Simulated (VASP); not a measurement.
# Si30Sn (a cell with a defect) in VASP: further runs

Si30Sn (a cell with a defect) is run at these levels: LDA, r2SCAN; tasks: single point.

All numbers are computed with VASP 6.6.1; they aren't measurements. Logs are shortened: lines on timing, memory, paths and dates and some standing lists are left out, and cuts for length are marked.

**1. The cell of the first run**

The cell holds a defect, 31 atoms: a = 9.474 Å, b = 9.474 Å, c = 9.474 Å, α = 109.47°, β = 109.47°, γ = 109.47°.

**2. Single point, LDA**

INCAR

```
PREC = Accurate
ENCUT = 400
EDIFF = 1E-6
ISMEAR = -1
SIGMA = 0.01
LREAL = Auto
LASPH = True
NELM = 120
ALGO = Normal
ISIF = 2
LWAVE = False
LCHARG = False
GGA = CA
NBANDS = 88
GGA_COMPAT = False
```

KPOINTS

```
Automatic mesh
0
Gamma
  1 1 1
  0.25 0.25 0.25
```

POSCAR

```
Si30Sn
1.0
   -5.4697269700      5.4697269700      5.4697269700
    5.4697269700     -5.4697269700      5.4697269700
    5.4697269700      5.4697269700     -5.4697269700
Si Sn
30 1
Direct
   -0.0056860500     -0.0051930900      0.2453855800
   -0.0018591900      0.2502174200     -0.0008983900
   -0.0013399900      0.5007436300      0.7463442400
    0.0049544200      0.7483049700      0.5000504500
    0.2490212300      0.0015560300      0.0019637100
    0.2490220100      0.2494477800      0.7541264300
    0.2486020500      0.7513090900      0.2489660300
    0.4993678700      0.0018820700      0.7508553400
    0.4797321300      0.2563039800      0.5001132600
    0.4965532200      0.5070682600      0.2547032400
    0.4988197100      0.7508522700      0.0000298600
    0.7468422300      0.0064835700      0.4998124700
    0.7526749300      0.2547364700      0.2540517600
    0.7466427400      0.4993653800     -0.0015230700
    0.7441014200      0.7532398600      0.7463055700
   -0.0018595300     -0.0000040500      0.4999389700
    0.0012579500      0.2453887300      0.2466376300
   -0.0009766000      0.5006367800     -0.0009502200
   -0.0037692300      0.7501523900      0.7475265400
    0.2455446800     -0.0022028600      0.2490086600
    0.2495358800      0.2523861600      0.0054977400
    0.2542018000      0.4985643300      0.7524629000
    0.2609375600      0.7480297300      0.4997741900
    0.5005657900      0.0019349900      0.0012944700
    0.4966295000      0.2485462800      0.7510069100
    0.4991160100      0.7546572600      0.2507635000
    0.7479063600      0.0032777600      0.7485851500
    0.7387304600      0.2580957000      0.5000717900
    0.7480379700      0.5027081800      0.2532409400
    0.7437146200      0.7462586100     -0.0059984400
    0.3416620800      0.4887968900      0.4989243000
```

Potentials or basis: VASP PAW LDA potentials, release 64 (Si, Sn_d).

Started as:

```
cat potpaw_LDA.64/Si/POTCAR potpaw_LDA.64/Sn_d/POTCAR > POTCAR
mpirun -np 1 vasp_std > vasp.out
```

OUTCAR:

```text
PREC = Accurate
   ENCUT = 400
   EDIFF = 1E-6
   ISMEAR = -1
   LREAL = Auto
   LASPH = True
   NELM = 120
   ISIF = 2
   GGA = CA

 ion  position               nearest neighbor table
   1  0.994  0.995  0.245-  17 2.35  20 2.36  30 2.37  16 2.38
   2  0.998  0.250  0.999-  17 2.35  21 2.36  27 2.36  18 2.37
   3  0.999  0.501  0.746-  19 2.37  28 2.37  18 2.39  22 2.41
   4  0.005  0.748  0.500-  19 2.37  29 2.37  16 2.41  23 2.43
   5  0.249  0.002  0.002-  20 2.36  21 2.36  24 2.38  19 2.40
   6  0.249  0.249  0.754-  22 2.35  25 2.36  21 2.37  16 2.38
[... 22 lines left out ...]
  29  0.748  0.503  0.253-  13 2.37   4 2.37  14 2.40  10 2.40
  30  0.744  0.746  0.994-  11 2.35  14 2.36   1 2.37  15 2.37
  31  0.342  0.489  0.499-  17 2.77  22 2.77  23 2.80   9 2.91  10 3.15  15 3.17

  LATTYP: Found a body centered cubic cell.
 ALAT       =    10.9394539400

  Lattice vectors:

 A1 = (  -5.4697269700,   5.4697269700,   5.4697269700)
 A2 = (   5.4697269700,  -5.4697269700,   5.4697269700)
 A3 = (   5.4697269700,   5.4697269700,  -5.4697269700)

Analysis of symmetry for initial positions (statically):
=====================================================================
 Subroutine PRICEL returns:
 Original cell was already a primitive cell.

 Routine SETGRP: Setting up the symmetry group for a
 body centered cubic supercell.

 Subroutine GETGRP returns: Found  1 space group operations
 (whereof  1 operations were pure point group operations)
 out of a pool of 48 trial point group operations.

The static configuration has the point symmetry C_1 .

Analysis of symmetry for dynamics (positions and initial velocities):
=====================================================================
 Subroutine PRICEL returns:
 Original cell was already a primitive cell.

 Routine SETGRP: Setting up the symmetry group for a
 body centered cubic supercell.

 Subroutine GETGRP returns: Found  1 space group operations
 (whereof  1 operations were pure point group operations)
 out of a pool of 48 trial point group operations.

The dynamic configuration has the point symmetry C_1 .

 Subroutine INISYM returns: Found  1 space group operations
 (whereof  1 operations are pure point group operations),
 and found     1 'primitive' translations

----------------------------------------------------------------------------------------

                                     Primitive cell

  volume of cell :     654.5713

  direct lattice vectors                    reciprocal lattice vectors
    -5.469726970  5.469726970  5.469726970     0.000000000  0.091412241  0.091412241
     5.469726970 -5.469726970  5.469726970     0.091412241  0.000000000  0.091412241
     5.469726970  5.469726970 -5.469726970     0.091412241  0.091412241  0.000000000

  length of vectors
     9.473845016  9.473845016  9.473845016     0.129276431  0.129276431  0.129276431

  position of ions in fractional coordinates (direct lattice)
     0.994313950  0.994806910  0.245385580
     0.998140810  0.250217420  0.999101610
     0.998660010  0.500743630  0.746344240
     0.004954420  0.748304970  0.500050450
     0.249021230  0.001556030  0.001963710
     0.249022010  0.249447780  0.754126430
[... 23 lines left out ...]
     0.743714620  0.746258610  0.994001560
     0.341662080  0.488796890  0.498924300

  ion indices of the primitive-cell ions
   primitive index   ion index
                 1           1
                 2           2
                 3           3
                 4           4
                 5           5
                 6           6
[... 23 lines left out ...]
                30          30
                31          31

----------------------------------------------------------------------------------------

 KPOINTS: Automatic mesh

Automatic generation of k-mesh.
 Grid dimensions read from file:
 generate k-points for:    1    1    1

 Generating k-lattice:

  Cartesian coordinates                     Fractional coordinates (reciprocal lattice)
     0.000000000  0.091412241  0.091412241     1.000000000  0.000000000  0.000000000
     0.091412241  0.000000000  0.091412241     0.000000000  1.000000000  0.000000000
     0.091412241  0.091412241  0.000000000     0.000000000  0.000000000  1.000000000

  Length of vectors
     0.129276431  0.129276431  0.129276431

  Shift w.r.t. Gamma in fractional coordinates (k-lattice)
     0.250000000  0.250000000  0.250000000

 Subroutine IBZKPT returns following result:
 ===========================================

 Found      1 irreducible k-points:

 Following reciprocal coordinates:
            Coordinates               Weight
  0.250000  0.250000  0.250000      2.000000
   k-points           NKPTS =      1   k-points in BZ     NKDIM =      1   number of bands    NBANDS=     88
   number of dos      NEDOS =    301   number of ions     NIONS =     31
   total plane-waves  NPLWV = 262144
   dimension x,y,z NGX =    64 NGY =   64 NGZ =   64
   dimension x,y,z NGXF=   128 NGYF=  128 NGZF=  128
   ions per type =              30   1
   NGX,Y,Z   is equivalent  to a cutoff of  11.23, 11.23, 11.23 a.u.
   NGXF,Y,Z  is equivalent  to a cutoff of  22.46, 22.46, 22.46 a.u.
 SYSTEM =  unknown system
   PREC   = accura    normal or accurate (medium, high low for compatibility)
   ISTART =      0    job   : 0-new  1-cont  2-samecut
   ICHARG =      2    charge: 1-file 2-atom 10-const
   ISPIN  =      1    spin polarized calculation?
   LNONCOLLINEAR =      F non collinear calculations
   LSORBIT =      F    spin-orbit coupling
   LASPH  =      T    aspherical Exc in radial PAW
   ENCUT  =  400.0 eV  29.40 Ry    5.42 a.u.  15.45 15.45 15.45*2*pi/ulx,y,z
   NELM   =    120;   NELMIN=  2; NELMDL= -5     # of ELM steps
   EDIFF  = 0.1E-05   stopping-criterion for ELM
   LREAL  =      T    real-space projection
   EDIFFG = 0.1E-04   stopping-criterion for IOM
   NSW    =      0    number of steps for IOM
[... 5 lines left out ...]
   TEBEG  =    0.0;   TEEND  =   0.0 temperature during run
   PSTRESS=    0.0 pullay stress
   NELECT =     134.0000    total number of electrons
   NUPDOWN=      -1.0000    fix difference up-down
   EMIN   =  10.00;   EMAX   =-10.00  energy-range for DOS
   EFERMI =   0.00;   METHOD = LEGACY
   ISMEAR =    -1;   SIGMA  =   0.01  broadening in eV -4-tet -1-fermi 0-gaus
   EFERMI_NEDOS =   21; number of points for ismear=-14 and -15
   IALGO  =     38    algorithm
   IMIX   =      4    mixing-type and parameters
     AMIX     =   0.40;   BMIX     =  1.00
     AMIX_MAG =   1.60;   BMIX_MAG =  1.00
  volume/ion in A,a.u.               =      21.12       142.49
  Fermi-wavevector in a.u.,A,eV,Ry     =   0.964845  1.823292 12.666010  0.930925
  Thomas-Fermi vector in A             =   2.094511
   LORBIT       =      0    0 simple, 1 ext, 2 COOP (PROOUT), +10 PAW based schemes
   GGA     = CA    functional components
   LHFCALC =     F    Hartree Fock is set to
   AEXX    =    0.0000 exact exchange contribution
   IVDW    =     0    specifies the selected vdW correction
   LEPSILON=     F    determine dielectric tensor
   LRPA    =     F    only Hartree local field effects (RPA)
 non-spin polarized calculation
  energy-cutoff  :      400.00
  volume of cell :      654.57
 maximum number of plane-waves:     11872
 NGX is ok and might be reduce to    64
   NGX = 31   NGY = 31   NGZ = 31

 number of electron     133.9999999 magnetization

 Free energy of the ion-electron system (eV)
  ---------------------------------------------------
  ext. energy  EPLUGINS =         0.00000000
  ---------------------------------------------------
  free energy    TOTEN  =      -177.27386494 eV

  energy without entropy =     -177.25891848  energy(sigma->0) =     -177.26639171

 E-fermi :   5.8225     XC(G=0):  -9.4863

 val. band max:        5.8028593488   @ k =   0.2500   0.2500   0.2500
 cond. band min:       5.8420701744   @ k =   0.2500   0.2500   0.2500
 fundamental gap:      0.0392108257
 Fermi energy:         5.8224647616

 k-point     1 :       0.2500    0.2500    0.2500
  band No.  band energies     occupation
      1     -15.7379      2.00000
      2     -15.7084      2.00000
      3     -15.6862      2.00000
      4     -15.6749      2.00000
      5     -15.6737      2.00000
      6      -5.5680      2.00000
[... 71 lines left out ...]
     78       7.0652      0.00000
     79       7.1962      0.00000
 [bands above 79 left out]

------------------------ aborting loop because EDIFF is reached ----------------------------------------

  FORCE on cell =-STRESS in cart. coord.  units (eV):
  Direction    XX          YY          ZZ          XY          YZ          ZX
  --------------------------------------------------------------------------------------
  -------------------------------------------------------------------------------------
  Total      -17.9118898    -17.8012095    -11.9391941      4.4931969     -5.6919686      5.7618587
  in kB      -43.8424740    -43.5715649    -29.2232598     10.9978830    -13.9320859     14.1031540
  external PRESSURE =     -38.8790996 kB  Pullay stress =       0.0000000 kB

 VOLUME and BASIS-vectors are now :
 -----------------------------------------------------------------------------
  energy-cutoff  :      400.00
  volume of cell :      654.57
      direct lattice vectors                 reciprocal lattice vectors
    -5.469726970  5.469726970  5.469726970     0.000000000  0.091412241  0.091412241
     5.469726970 -5.469726970  5.469726970     0.091412241  0.000000000  0.091412241
     5.469726970  5.469726970 -5.469726970     0.091412241  0.091412241  0.000000000

 POSITION                                       TOTAL-FORCE (eV/Angst)
 -----------------------------------------------------------------------------------
      1.34489      1.33950      9.53776         0.000734      0.005031      0.011780
      1.37388      9.55575      1.36337         0.000041      0.012615      0.008526
      1.35883      6.80577      4.11903         0.012092     -0.014123     -0.015838
      6.80106     -1.33079      1.38498         0.016395     -0.019220     -0.031347
     -1.34283      1.36431      1.35985         0.015830      0.001430      0.005642
      4.12719      4.12254     -1.39837         0.006224     -0.002189      0.003127
[... 23 lines left out ...]
      5.45083      5.42300      2.71283         0.012403     -0.001130     -0.004340
      3.53377      1.92419      1.81340         0.056041     -0.042426     -0.073578
 -----------------------------------------------------------------------------------
    total drift:                               -0.003053      0.004731      0.001680

  FREE ENERGIE OF THE ION-ELECTRON SYSTEM (eV)
  ---------------------------------------------------
  free  energy   TOTEN  =      -177.2738649386 eV

  energy  without entropy=     -177.2589184752  energy(sigma->0) =     -177.26639171
```

Run time: 3.2 min. Hardware: 1 thread of Intel Xeon 8259CL, shared host; peak memory 0.43 GiB.

What came out:

- Free energy: -177.2739 eV
- Pressure: -3.9 GPa
- Largest force: 0.102 eV/Å

Forces on the atoms (eV/Å):
```
Si   0.001  0.005  0.012
Si   0.000  0.013  0.009
Si   0.012 -0.014 -0.016
Si   0.016 -0.019 -0.031
Si   0.016  0.001  0.006
Si   0.006 -0.002  0.003
Si   0.007  0.001  0.003
Si  -0.001 -0.007  0.009
Si  -0.009  0.005 -0.059
Si  -0.055 -0.066  0.030
Si  -0.001  0.006 -0.004
Si  -0.005  0.003 -0.027
Si   0.011 -0.017 -0.017
Si  -0.003 -0.004  0.006
Si   0.076  0.031  0.008
Si  -0.002  0.000  0.016
Si  -0.035  0.028  0.035
Si  -0.003  0.002  0.001
Si  -0.016  0.002  0.001
Si  -0.004 -0.004 -0.007
Si   0.001 -0.010 -0.009
Si  -0.031  0.046  0.038
Si  -0.013  0.016  0.051
Si  -0.009 -0.002 -0.001
Si   0.001  0.002 -0.006
Si  -0.002  0.001 -0.004
Si   0.000  0.003 -0.005
Si  -0.020  0.024  0.031
Si  -0.005 -0.002  0.005
Si   0.012 -0.001 -0.004
Sn   0.056 -0.042 -0.074
```

Stress tensor (GPa, compression positive):
```
-4.38  1.10  1.41
 1.10 -4.36 -1.39
 1.41 -1.39 -2.92
```

Caveat: the k points lie up to 0.81 Å⁻¹ apart; spin-orbit coupling is left out, which moves the levels of the heavy elements.

(Part 1 of 2 ends here.)
